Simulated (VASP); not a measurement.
# CdAu (P4mm) in VASP: notebook, part 3 of 3

VASP 6.6.1. The steps go on from the part before.

## 5. Single point, PBEsol (all Au atoms moved +0.438 Å, as atom 2 along Cartesian [0 1 0])

INCAR

```
SYSTEM = CdAu
ALGO = Fast
EDIFF = 1E-6
ENCUT = 520
GGA = PS
ISIF = 2
ISMEAR = 0
LASPH = .TRUE.
LCHARG = .TRUE.
LELF = .TRUE.
LREAL = .FALSE.
LVHAR = .TRUE.
LWAVE = .FALSE.
NBANDS = 18
NELM = 60
PREC = Accurate
SIGMA = 0.15
```

KPOINTS

```
k-points
0
G
  14 14 14
  0 0 0
```

POSCAR

```
CdAu
1.0
    3.3400000000      0.0000000000      0.0000000000
    0.0000000000      3.3400000000      0.0000000000
    0.0000000000      0.0000000000      3.3400000000
Cd Au
1 1
Direct
    0.5000000000      0.5000000000      0.5000000000
    0.0000000000      0.1309880240      0.0000000000
```

Potentials or basis: VASP PAW PBE potentials, release 64 (Cd, Au).

Command:

```bash
> cat potpaw_PBE.64/Cd/POTCAR potpaw_PBE.64/Au/POTCAR > POTCAR
> mpirun -np 1 vasp_std > vasp.out
```

OUTCAR:

```text
SYSTEM = CdAu
   EDIFF = 1E-6
   ENCUT = 520
   GGA = PS
   ISIF = 2
   ISMEAR = 0
   LASPH = .TRUE.
   LREAL = .FALSE.
   NELM = 60
   PREC = Accurate

 ion  position               nearest neighbor table
   1  0.500  0.500  0.500-   2 2.66   2 2.66   2 2.66   2 2.66   2 3.17   2 3.17   2 3.17   2 3.17

   2  0.000  0.131  0.000-   1 2.66   1 2.66   1 2.66   1 2.66   1 3.17   1 3.17   1 3.17   1 3.17

  LATTYP: Found a simple cubic cell.
 ALAT       =     3.3400000000

  Lattice vectors:

 A1 = (   3.3400000000,   0.0000000000,   0.0000000000)
 A2 = (   0.0000000000,   3.3400000000,   0.0000000000)
 A3 = (   0.0000000000,   0.0000000000,   3.3400000000)

Analysis of symmetry for initial positions (statically):
=====================================================================
 Subroutine PRICEL returns:
 Original cell was already a primitive cell.

 Routine SETGRP: Setting up the symmetry group for a
 simple cubic supercell.

 Subroutine GETGRP returns: Found  8 space group operations
 (whereof  8 operations were pure point group operations)
 out of a pool of 48 trial point group operations.

The static configuration has the point symmetry C_4v.

Analysis of symmetry for dynamics (positions and initial velocities):
=====================================================================
 Subroutine PRICEL returns:
 Original cell was already a primitive cell.

 Routine SETGRP: Setting up the symmetry group for a
 simple cubic supercell.

 Subroutine GETGRP returns: Found  8 space group operations
 (whereof  8 operations were pure point group operations)
 out of a pool of 48 trial point group operations.

The dynamic configuration has the point symmetry C_4v.

 Subroutine INISYM returns: Found  8 space group operations
 (whereof  8 operations are pure point group operations),
 and found     1 'primitive' translations

----------------------------------------------------------------------------------------

                                     Primitive cell

  volume of cell :      37.2597

  direct lattice vectors                    reciprocal lattice vectors
     3.340000000  0.000000000  0.000000000     0.299401198  0.000000000  0.000000000
     0.000000000  3.340000000  0.000000000     0.000000000  0.299401198  0.000000000
     0.000000000  0.000000000  3.340000000     0.000000000  0.000000000  0.299401198

  length of vectors
     3.340000000  3.340000000  3.340000000     0.299401198  0.299401198  0.299401198

  position of ions in fractional coordinates (direct lattice)
     0.500000000  0.500000000  0.500000000
     0.000000000  0.130988024  0.000000000

  ion indices of the primitive-cell ions
   primitive index   ion index
                 1           1
                 2           2

----------------------------------------------------------------------------------------

 KPOINTS: k-points

Automatic generation of k-mesh.
 Grid dimensions read from file:
 generate k-points for:   14   14   14

 Generating k-lattice:

  Cartesian coordinates                     Fractional coordinates (reciprocal lattice)
     0.021385800  0.000000000  0.000000000     0.071428571  0.000000000  0.000000000
     0.000000000  0.021385800  0.000000000     0.000000000  0.071428571  0.000000000
     0.000000000  0.000000000  0.021385800     0.000000000  0.000000000  0.071428571

  Length of vectors
     0.021385800  0.021385800  0.021385800

  Shift w.r.t. Gamma in fractional coordinates (k-lattice)
     0.000000000  0.000000000  0.000000000

 Subroutine IBZKPT returns following result:
 ===========================================

 Found    288 irreducible k-points:

 Following reciprocal coordinates:
            Coordinates               Weight
  0.000000  0.000000  0.000000      1.000000
  0.071429  0.000000  0.000000      4.000000
  0.000000  0.071429  0.000000      2.000000
  0.142857  0.000000  0.000000      4.000000
  0.000000  0.142857  0.000000      2.000000
  0.214286  0.000000  0.000000      4.000000
[... 16 lines left out ...]
  0.071429  0.000000  0.214286      8.000000
  0.285714  0.071429  0.000000      8.000000
 [... further k-points ...]
   k-points           NKPTS =    288   k-points in BZ     NKDIM =    288   number of bands    NBANDS=     18
   number of dos      NEDOS =    301   number of ions     NIONS =      2
   total plane-waves  NPLWV =  21952
   dimension x,y,z NGX =    28 NGY =   28 NGZ =   28
   dimension x,y,z NGXF=    56 NGYF=   56 NGZF=   56
   ions per type =               1   1
   NGX,Y,Z   is equivalent  to a cutoff of  13.94, 13.94, 13.94 a.u.
   NGXF,Y,Z  is equivalent  to a cutoff of  27.87, 27.87, 27.87 a.u.
 SYSTEM =  CdAu
   PREC   = accura    normal or accurate (medium, high low for compatibility)
   ISTART =      0    job   : 0-new  1-cont  2-samecut
   ICHARG =      2    charge: 1-file 2-atom 10-const
   ISPIN  =      1    spin polarized calculation?
   LNONCOLLINEAR =      F non collinear calculations
   LSORBIT =      F    spin-orbit coupling
   LASPH  =      T    aspherical Exc in radial PAW
   ENCUT  =  520.0 eV  38.22 Ry    6.18 a.u.   6.21  6.21  6.21*2*pi/ulx,y,z
   NELM   =     60;   NELMIN=  2; NELMDL= -5     # of ELM steps
   EDIFF  = 0.1E-05   stopping-criterion for ELM
   LREAL  =      F    real-space projection
   EDIFFG = 0.1E-04   stopping-criterion for IOM
   NSW    =      0    number of steps for IOM
   IBRION =     -1    ionic relax: 0-MD 1-quasi-New 2-CG
   NFREE  =      0    steps in history (QN), initial steepest desc. (CG)
   ISIF   =      2    stress and relaxation
   ISYM   =      2    0-nonsym 1-usesym 2-fastsym
   POTIM  = 0.5000    time-step for ionic-motion
   TEBEG  =    0.0;   TEEND  =   0.0 temperature during run
   PSTRESS=    0.0 pullay stress
   NELECT =      23.0000    total number of electrons
   NUPDOWN=      -1.0000    fix difference up-down
   EMIN   =  10.00;   EMAX   =-10.00  energy-range for DOS
   EFERMI =   0.00;   METHOD = LEGACY
   ISMEAR =     0;   SIGMA  =   0.15  broadening in eV -4-tet -1-fermi 0-gaus
   EFERMI_NEDOS =   21; number of points for ismear=-14 and -15
   IALGO  =     68    algorithm
   IMIX   =      4    mixing-type and parameters
     AMIX     =   0.40;   BMIX     =  1.00
     AMIX_MAG =   1.60;   BMIX_MAG =  1.00
  volume/ion in A,a.u.               =      18.63       125.72
  Fermi-wavevector in a.u.,A,eV,Ry     =   1.393919  2.634126 26.436271  1.943011
  Thomas-Fermi vector in A             =   2.517519
   LORBIT       =      0    0 simple, 1 ext, 2 COOP (PROOUT), +10 PAW based schemes
   GGA     = PS    functional components
   LHFCALC =     F    Hartree Fock is set to
   AEXX    =    0.0000 exact exchange contribution
   IVDW    =     0    specifies the selected vdW correction
   LEPSILON=     F    determine dielectric tensor
   LRPA    =     F    only Hartree local field effects (RPA)
 non-spin polarized calculation
 RMM-DIIS sequential band-by-band and
 Gauss-broadening in eV      SIGMA  =   0.15
  energy-cutoff  :      520.00
  volume of cell :       37.26
 maximum number of plane-waves:      1024
 NGX is ok and might be reduce to    28
   NGX = 13   NGY = 13   NGZ = 13

 number of electron      23.0000001 magnetization

 Free energy of the ion-electron system (eV)
  ---------------------------------------------------
  ext. energy  EPLUGINS =         0.00000000
  ---------------------------------------------------
  free energy    TOTEN  =        -5.12019497 eV

  energy without entropy =       -5.11429536  energy(sigma->0) =       -5.11724517

 E-fermi :   5.9818     XC(G=0): -12.1472

 val. band max:        5.9646493509   @ k =   0.2857   0.0714   0.3571
 cond. band min:       6.0009676523   @ k =   0.2857   0.0714   0.0714
 fundamental gap:      0.0363183014
 Fermi energy:         5.9818390037

 k-point     1 :       0.0000    0.0000    0.0000
  band No.  band energies     occupation
      1      -3.7185      2.00000
      2      -3.5856      2.00000
      3      -3.3514      2.00000
      4      -2.9065      2.00000
      5      -2.6682      2.00000
      6      -2.6682      2.00000
[... 10 lines left out ...]
     17      17.7048      0.00000
     18      22.7157      0.00000

 k-point     2 :       0.0714    0.0000    0.0000
  band No.  band energies     occupation
      1      -3.6397      2.00000
      2      -3.5570      2.00000
      3      -3.3423      2.00000
      4      -2.9126      2.00000
      5      -2.6763      2.00000
      6      -2.6683      2.00000
[... 10 lines left out ...]
     17      18.0307      0.00000
     18      22.5271      0.00000
[... 442 lines left out ...]
 k-point    24 :       0.2857    0.0714    0.0000
  band No.  band energies     occupation
      1      -3.3739      2.00000
      2      -3.1114      2.00000
      3      -2.9749      2.00000
      4      -2.9580      2.00000
      5      -2.6966      2.00000
      6      -2.1962      2.00000
[... 10 lines left out ...]
     17      19.8076      0.00000
     18      20.9494      0.00000

 [... further k-points ...]
[... 5 lines left out ...]
  --------------------------------------------------------------------------------------
  -------------------------------------------------------------------------------------
  Total        2.0987832      0.2285598      2.0987832      0.0000000      0.0000000     -0.0000000
  in kB       90.2482429      9.8281320     90.2482429      0.0000000      0.0000000     -0.0000000
  external PRESSURE =      63.4415393 kB  Pullay stress =       0.0000000 kB

 VOLUME and BASIS-vectors are now :
 -----------------------------------------------------------------------------
  energy-cutoff  :      520.00
  volume of cell :       37.26
      direct lattice vectors                 reciprocal lattice vectors
     3.340000000  0.000000000  0.000000000     0.299401198  0.000000000  0.000000000
     0.000000000  3.340000000  0.000000000     0.000000000  0.299401198  0.000000000
     0.000000000  0.000000000  3.340000000     0.000000000  0.000000000  0.299401198

 POSITION                                       TOTAL-FORCE (eV/Angst)
 -----------------------------------------------------------------------------------
      1.67000      1.67000      1.67000         0.000000      1.567890     -0.000000
      0.00000      0.43750      0.00000        -0.000000     -1.567890      0.000000
 -----------------------------------------------------------------------------------
    total drift:                                0.000000     -0.001924      0.000000

  FREE ENERGIE OF THE ION-ELECTRON SYSTEM (eV)
  ---------------------------------------------------
  free  energy   TOTEN  =        -5.1201949676 eV

  energy  without entropy=       -5.1142953626  energy(sigma->0) =       -5.11724517
```

stdout:

```text
POSCAR found type information on POSCAR CdAu
 POSCAR found :  2 types and       2 ions
 scaLAPACK will be used
 -----------------------------------------------------------------------------
|                                                                             |
|                                                                             |
|     You enforced a specific xc type in the INCAR file but a different       |
|     I HOPE YOU KNOW WHAT YOU ARE DOING!                                     |
|                                                                             |
 -----------------------------------------------------------------------------

 LDA part: xc-table for (Slater+PW92), standard interpolation
 POSCAR, INCAR and KPOINTS ok, starting setup
 FFT: planning ... GRIDC
 FFT: planning ... GRID_SOFT
 FFT: planning ... GRID
 WAVECAR not read
 entering main loop
```

It took 88 s on 1 thread of Oxide Virtual Turin-like, shared host; peak memory 0.29 GiB.

Results:

```
Free energy            : -5.1202 eV
Pressure               : 6.3 GPa
Largest force          : 1.568 eV/Å
Band gap on the k mesh : zero (an odd number of electrons rules out a gap without spin polarisation)
```

Forces in eV/Å, atoms in the order of the input:
```
Cd   0.000  1.568  0.000
Au   0.000 -1.568  0.000
```

Levels at points of the mesh, in eV from the Fermi level:
```tsv
k point	band 9	band 10	band 11	band 12	band 13	band 14	band 15	band 16
(0.00, 0.00, 0.00)	-3.79	-3.79	-3.59	4.84	4.84	5.71	7.74	11.22
(0.50, 0.00, 0.00)	-4.53	-4.10	-3.68	-2.73	8.76	9.24	10.57	11.09
(0.00, 0.50, 0.00)	-4.60	-4.51	-3.76	-2.48	9.42	9.42	10.09	10.89
(0.50, 0.50, 0.00)	-3.75	-3.28	-1.73	-1.60	0.53	2.31	11.27	11.67
(0.50, 0.00, 0.50)	-4.14	-3.34	-1.56	-1.56	0.49	2.44	11.80	12.33
(0.50, 0.50, 0.50)	-3.30	-3.25	2.10	2.21	2.98	2.98	3.96	5.62
```

Caveat: the cell differs from its parent crystal (all Au atoms moved +0.438 Å, as atom 2 along Cartesian [0 1 0]); the stress differs along the axes, from 1 to 9 GPa; the PAW data sets were made with another functional, which shifts forces and pressure a little; spin-orbit coupling is left out, which moves the levels of the heavy elements.

## 6. Overview

| cell | gap on the mesh (eV) | pressure (GPa) | largest force (eV/Å) |
| --- | --- | --- | --- |
| as given, atomic positions A | none | 8.7 | 1.78 |
| as given, atomic positions B | none | 4.3 | 1.35 |
| as given, atomic positions C | none | 1.0 | 0.90 |
| as given, atomic positions D | none | 6.3 | 1.57 |

Alike in all rows: task single point; level PBEsol; potentials or basis VASP PAW PBE potentials, release 64 (Cd, Au); no spin polarisation; k mesh 14 × 14 × 14; cutoff (eV) 520; smearing gaussian 0.15 eV.

Caveats: the PAW data sets were made with another functional, which shifts forces and pressure a little; spin-orbit coupling is left out, which moves the levels of the heavy elements; the stress differs along the axes, from 2 to 12 GPa (at least some runs); the stress differs along the axes, from 0 to 6 GPa (at least some runs); the stress differs along the axes, from 1 to 9 GPa (at least some runs).

Total energies depend on the potentials used, so only differences within one code and one set of settings carry meaning.

The gap in the log of VASP goes by the Fermi energy; the results here count the filled bands.